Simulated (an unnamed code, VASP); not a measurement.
# Cross-check of AlCr2 between VASP and the unnamed code, part 2 of 2

Wanted: the spread between two codes on one cell, functional and k mesh. The cell is taken from a series of VASP runs on this material, whose earlier steps may have relaxed, scaled or displaced it; both programs get it as it stands.

VASP 6.6.1 and the unnamed code.

So far: The starting structure; the unnamed code: relaxation of cell and atoms, PBEsol.

**3. VASP: relaxation of cell and atoms, PBEsol**

Level of this step: PBEsol, spin-polarised from an antiferromagnetic start; plane waves and PAW (Cr_pv, Al) (VASP).

The same cell, functional, mesh and smearing now go to VASP, with its own data sets and cutoff.

Lines of VASP's logs that name or quote its potential files are left out.

Input file INCAR:

```
SYSTEM = AlCr2
PREC = Accurate
ENCUT = 450
EDIFF = 1E-06
NELM = 100
ISMEAR = 1
SIGMA = 0.15
LREAL = .FALSE.
ALGO = Normal
GGA = PS
NBANDS = 21
ISPIN = 2
MAGMOM = 3 -3 0
LASPH = .TRUE.
LMAXMIX = 4
LORBIT = 11
LWAVE = .FALSE.
LCHARG = .FALSE.
KPAR = 4
IBRION = 2
NSW = 50
ISIF = 3
EDIFFG = -0.006
```

Input file POSCAR:

```
AlCr2
1.0
   -1.4600004604      1.4600004604      4.2848886579
    1.4600004604     -1.4600004604      4.2848886579
    1.4600004604      1.4600004604     -4.2848886579
Cr Al
2 1
Direct
    0.6848082579      0.6848082579      0.0000000000
    0.3151917421      0.3151917421      0.0000000000
    0.0000000000      0.0000000000      0.0000000000
```

Input file KPOINTS:

```
Automatic mesh
0
Gamma
16 16 16
0 0 0
```

Potentials, in the order of the species: Cr_pv and Al (PBE family, release 64).

Started as:

```console
> mpirun -np 4 vasp_std
```

Numbers of over 12 decimals in the logs are rounded to 6 here.

What it wrote:

```text
[banner, memory and clock lines left out]
running    4 mpi-ranks, on    1 nodes
 distrk:  each k-point on    1 cores,    4 groups
 distr:  one band on    1 cores,    1 groups

 POSCAR found type information on POSCAR CrAl
 POSCAR found :  2 types and       3 ions
|                                                                             |
|               ----> ADVICE to this user running VASP <----                  |
|                                                                             |
|     You enforced a specific xc type in the INCAR file but a different       |
|     [... a line on the potential file left out ...]
|     I HOPE YOU KNOW WHAT YOU ARE DOING!                                     |
|                                                                             |

 LDA part: xc-table for (Slater+PW92), standard interpolation
 POSCAR, INCAR and KPOINTS ok, starting setup
 FFT: planning ... GRIDC
 FFT: planning ... GRID_SOFT
 FFT: planning ... GRID
 WAVECAR not read
 entering main loop
       N       E                     dE             d eps       ncg     rms          rms(c)
DAV:   1     0.250420839943E+03    0.25042E+03   -0.13789E+04 29828   0.126E+03
DAV:   2    -0.182578544772E+02   -0.26868E+03   -0.26071E+03 29656   0.403E+02
DAV:   3    -0.269868712133E+02   -0.87290E+01   -0.85853E+01 33411   0.867E+01
DAV:   4    -0.271278051888E+02   -0.14093E+00   -0.14083E+00 34239   0.104E+01
DAV:   5    -0.271327607936E+02   -0.49556E-02   -0.49545E-02 38883   0.187E+00    0.238E+01
DAV:   6    -0.251933620272E+02    0.19394E+01   -0.22964E+01 31357   0.501E+01    0.908E+00
DAV:   7    -0.249483472194E+02    0.24501E+00   -0.25786E+00 31571   0.167E+01    0.346E+00
DAV:   8    -0.249188023542E+02    0.29545E-01   -0.26599E-01 32897   0.421E+00    0.157E+00
DAV:   9    -0.249208854588E+02   -0.20831E-02   -0.98542E-02 36115   0.241E+00    0.819E-01
DAV:  10    -0.249259131973E+02   -0.50277E-02   -0.45712E-02 36762   0.154E+00    0.461E-01
DAV:  11    -0.249305324872E+02   -0.46193E-02   -0.42714E-02 40086   0.140E+00    0.284E-01
DAV:  12    -0.249323330488E+02   -0.18006E-02   -0.12822E-02 40995   0.810E-01    0.193E-01
DAV:  13    -0.249336646702E+02   -0.13316E-02   -0.17693E-02 39747   0.947E-01    0.144E-01
DAV:  14    -0.249342589136E+02   -0.59424E-03   -0.10172E-02 39289   0.773E-01    0.707E-02
DAV:  15    -0.249344641290E+02   -0.20522E-03   -0.32931E-03 45186   0.423E-01    0.403E-02
DAV:  16    -0.249345299015E+02   -0.65772E-04   -0.14698E-03 44140   0.271E-01    0.158E-02
DAV:  17    -0.249345443954E+02   -0.14494E-04   -0.41985E-04 41362   0.144E-01    0.436E-03
DAV:  18    -0.249345467128E+02   -0.23175E-05   -0.20022E-05 33189   0.521E-02    0.432E-03
DAV:  19    -0.249345467835E+02   -0.70717E-07   -0.20262E-07 21769   0.536E-03
   1 F= -.24934547E+02 E0= -.24933609E+02  d E =-.249345E+02  mag=    -0.0000
[... from here on, the cycles between the ionic steps are left out ...]
   2 F= -.24934545E+02 E0= -.24933610E+02  d E =0.194774E-05  mag=     0.0000
   3 F= -.24934565E+02 E0= -.24933628E+02  d E =-.184475E-04  mag=    -0.0000
   4 F= -.24934565E+02 E0= -.24933628E+02  d E =-.177565E-04  mag=     0.0000
   5 F= -.24934565E+02 E0= -.24933629E+02  d E =-.183105E-04  mag=     0.0000
   6 F= -.24934565E+02 E0= -.24933628E+02  d E =-.186707E-04  mag=     0.0000
   7 F= -.24934565E+02 E0= -.24933629E+02  d E =-.184625E-04  mag=     0.0000
   8 F= -.24934548E+02 E0= -.24933609E+02  d E =0.174027E-04  mag=     0.0000
 trial-energy change:    0.000017  1 .order    0.000013   -0.000023    0.000049
 step:   0.2270(harm=  0.2957)  dis= 0.00006  next Energy=   -24.934568 (dE=-0.285E-05)
 bond charge predicted
       N       E                     dE             d eps       ncg     rms          rms(c)
DAV:   1    -0.249347913188E+02   -0.24341E-03   -0.42013E-03 30363   0.978E-01    0.135E-01
DAV:   2    -0.249346287417E+02    0.16258E-03   -0.17628E-03 31514   0.453E-01    0.531E-02
DAV:   3    -0.249345703583E+02    0.58383E-04   -0.21402E-04 31378   0.163E-01    0.154E-02
DAV:   4    -0.249345662370E+02    0.41213E-05   -0.12156E-05 32191   0.280E-02    0.448E-03
DAV:   5    -0.249345660438E+02    0.19320E-06   -0.49097E-07 18913   0.602E-03
   9 F= -.24934566E+02 E0= -.24933629E+02  d E =-.797701E-06  mag=     0.0000
 curvature:  -0.15 expect dE=-0.169E-06 dE for cont linesearch -0.541E-08
 trial: gam= 0.00705 g(F)=  0.879E-06 g(S)=  0.281E-06 ort = 0.978E-06 (trialstep = 0.772E+00)
 search vector abs. value=  0.118E-05
 reached required accuracy - stopping structural energy minimisation
```

From OUTCAR (step 3):

```text
ion  position               nearest neighbor table
   1  0.685  0.685  0.000-   2 2.35   2 2.35   2 2.35   2 2.35   3 2.60   3 2.60   3 2.60   3 2.60
                             3 2.70   2 3.17
   2  0.315  0.315  0.000-   1 2.35   1 2.35   1 2.35   1 2.35   3 2.60   3 2.60   3 2.60   3 2.60
                             3 2.70   1 3.17
   3  0.000  0.000  0.000-   1 2.60   1 2.60   1 2.60   2 2.60   1 2.60   2 2.60   2 2.60   2 2.60
                             1 2.70   2 2.70

  LATTYP: Found a body centered tetragonal cell.
 ALAT       =     2.9200009208
 C/A-ratio  =     2.9348543197

 Subroutine GETGRP returns: Found 16 space group operations
 (whereof 16 operations were pure point group operations)

The static configuration has the point symmetry D_4h.

 Found    349 irreducible k-points:

   k-points           NKPTS =    349   k-points in BZ     NKDIM =    349   number of bands    NBANDS=     21

   dimension x,y,z NGX =    36 NGY =   36 NGZ =   36
   dimension x,y,z NGXF=    72 NGYF=   72 NGZF=   72

   ENCUT  =  450.0 eV  33.07 Ry    5.75 a.u.   8.23  8.23  8.23*2*pi/ulx,y,z

   NELECT =      27.0000    total number of electrons

 k-points in reciprocal lattice and weights: Automatic mesh
   0.00000000  0.00000000  0.00000000       0.000
   0.06250000  0.00000000  0.00000000       0.002
   0.12500000  0.00000000  0.00000000       0.002
   0.18750000  0.00000000  0.00000000       0.002
   0.25000000  0.00000000  0.00000000       0.002
   0.31250000  0.00000000  0.00000000       0.002
   0.37500000  0.00000000  0.00000000       0.002
   0.43750000 -0.00000000  0.00000000       0.002
   0.50000000  0.00000000  0.00000000       0.001
[...]
-0.43750000 -0.43750000  0.43750000       0.000
   0.50000000  0.50000000  0.50000000       0.000

 average (electrostatic) potential at core
       1 -65.8674       2 -65.8674       3 -68.8613

 E-fermi :  10.2322

 spin component 1
 k-point     1 :       0.0000    0.0000    0.0000
  band No.  band energies     occupation
    ...
      9       6.7995      1.00000
     10       7.9557      1.00000
     11       9.5226      1.00000
     12      10.2087      0.63077
     13      10.2087      0.63077
     14      10.3998     -0.03343
     15      10.3998     -0.03343
     16      10.5194     -0.01042
     17      12.5874     -0.00000
     18      12.7332     -0.00000
    ...

 k-point     2 :       0.0625    0.0000    0.0000
  band No.  band energies     occupation
    ...
      9       6.8359      1.00000
     10       7.9583      1.00000
     11       9.3914      1.00000
     12      10.0003      1.02557
     13      10.1626      0.84956
     14      10.2338      0.49073
     15      10.5606     -0.00413
     16      10.8865     -0.00000
     17      12.5772     -0.00000
     18      12.7049     -0.00000
    ...

 k-point     3 :       0.1250    0.0000    0.0000
  band No.  band energies     occupation
    ...
      9       6.9499      1.00000
     10       7.9441      1.00000
     11       9.1421      1.00000
     12       9.5789      1.00000
     13      10.0375      1.03472
     14      10.2934      0.18441
     15      10.8835     -0.00000
     16      11.2333     -0.00000
     17      12.5351     -0.00000
     18      12.6344     -0.00000
    ...

 k-point     4 :       0.1875    0.0000    0.0000
  band No.  band energies     occupation
    ...
      9       7.1221      1.00000
     10       7.8652      1.00000
     11       8.9014      1.00000
     12       9.2434      1.00000
     13       9.8416      1.00072
     14      10.3907     -0.03007
     15      11.2335     -0.00000
     16      11.4841     -0.00000
     17      12.4404     -0.00000
     18      12.5545     -0.00000
    ...

 k-point     5 :       0.2500    0.0000    0.0000
  band No.  band energies     occupation
    ...
      9       7.2052      1.00000
     10       7.7761      1.00000
     11       8.7105      1.00000
     12       9.0329      1.00000
     13       9.5940      1.00000
     14      10.5206     -0.01018
     15      11.5564     -0.00000
     16      11.6492     -0.00000
     17      12.2884     -0.00000
     18      12.4927     -0.00000
    ...

 k-point     6 :       0.3125    0.0000    0.0000
  band No.  band energies     occupation
    ...
      9       6.9781      1.00000
     10       7.8480      1.00000
     11       8.5860      1.00000
     12       8.9360      1.00000
     13       9.3239      1.00000
     14      10.6747     -0.00012
     15      11.7515     -0.00000
     16      11.8220     -0.00000
     17      12.0993     -0.00000
     18      12.4599     -0.00000
    ...

  Total        0.0009433      0.0009433     -0.0039620      0.0000000      0.0000000      0.0000000
  in kB        0.0413964      0.0413964     -0.1738764      0.0000000      0.0000000      0.0000000
  external PRESSURE =      -0.0303612 kB  Pullay stress =       0.0000000 kB

  energy-cutoff  :      450.00
  volume of cell :       36.51
      direct lattice vectors                 reciprocal lattice vectors
    -1.459636109  1.459636109  4.283806163     0.000000000  0.342551131  0.116718633
     1.459636109 -1.459636109  4.283806163     0.342551131  0.000000000  0.116718633
     1.459636109  1.459636109 -4.283806163     0.342551131  0.342551131  0.000000000

 POSITION                                       TOTAL-FORCE (eV/Angst)
 -----------------------------------------------------------------------------------
      0.00000      0.00000      5.86698         0.000000      0.000000     -0.003019
      0.00000      0.00000      2.70064        -0.000000     -0.000000      0.003019
      0.00000      0.00000      0.00000        -0.000000     -0.000000     -0.000000
 -----------------------------------------------------------------------------------
    total drift:                                0.000000     -0.000000      0.000000

  FREE ENERGIE OF THE ION-ELECTRON SYSTEM (eV)
  ---------------------------------------------------
  free  energy   TOTEN  =       -24.9345660438 eV

  energy  without entropy=      -24.9317543794  energy(sigma->0) =      -24.93362882

 reached required accuracy - stopping structural energy minimisation

 total charge
# of ion       s       p       d       tot
------------------------------------------
    1        0.402   6.378   4.346  11.126
    2        0.402   6.378   4.346  11.126
    3        0.408   0.441   0.000   0.849
--------------------------------------------------
tot          1.212  13.197   8.691  23.100

 magnetization (x)
# of ion       s       p       d       tot
------------------------------------------
    1        0.000   0.000   0.000   0.000
    2       -0.000  -0.000  -0.000  -0.000
    3        0.000   0.000   0.000   0.000
--------------------------------------------------
tot          0.000   0.000   0.000   0.000

[... 1 further part left out ...]
```

The run keeps the 16 symmetry operations of its start, so it cannot find a distortion of lower symmetry.

**4. Side by side**

Known differences besides the potentials themselves: both relaxations stop at a tolerance, which leaves soft axes loose, and VASP keeps its plane-wave basis; the data sets hold 31 valence electrons in the unnamed code (default PAW (the set named soft_2) files) and 27 in VASP; the cutoff is 420 eV in the unnamed code and 450 eV in VASP; the unnamed code makes its cores anew for this functional, VASP keeps those of its PBE data sets; the unnamed code adds a Pulay correction to the stress that steers its cell, VASP none. Total energies have different zeros and are not compared.

Compared:

```
                                         quantity  unnamed  VASP  difference
                                      volume (Å³)   36.61  36.51     +0.29 %
edge a after relaxation, in the typed setting (Å)   4.759  4.755     +0.08 %
```

The walks stopped with 0.00 GPa left in the unnamed code and 0.00 GPa in VASP; each walk ends within a tolerance, so the volume difference is uncertain by about these residues over the bulk modulus, most in soft cells.

**5. What came out**

```yaml
difference_in_volume_relaxation_of_cell_and_atoms_pbesol: 0.29 %
```

The difference in volume is 0.29 % (relaxation of cell and atoms, PBEsol), within the 1.2 % picked in this series as the mark of a large difference, as far as the stopping tolerances let one tell. Such differences can come from data sets, numerical settings and the points named under the comparisons, not from the functional's error against experiment.

[Lines on the potential files, build, host, timing and source positions are cut from VASP's logs without a mark.]

[Logs are printed without paths, hosts, clocks, repeated set-up lines and the standing remarks that a program may print on its own settings, such as how far it seeks lower states.]

[Hosts, paths, dates, database ids (printed as entryN), source tags and the programs' standing remarks are cut or masked in the printed files.]
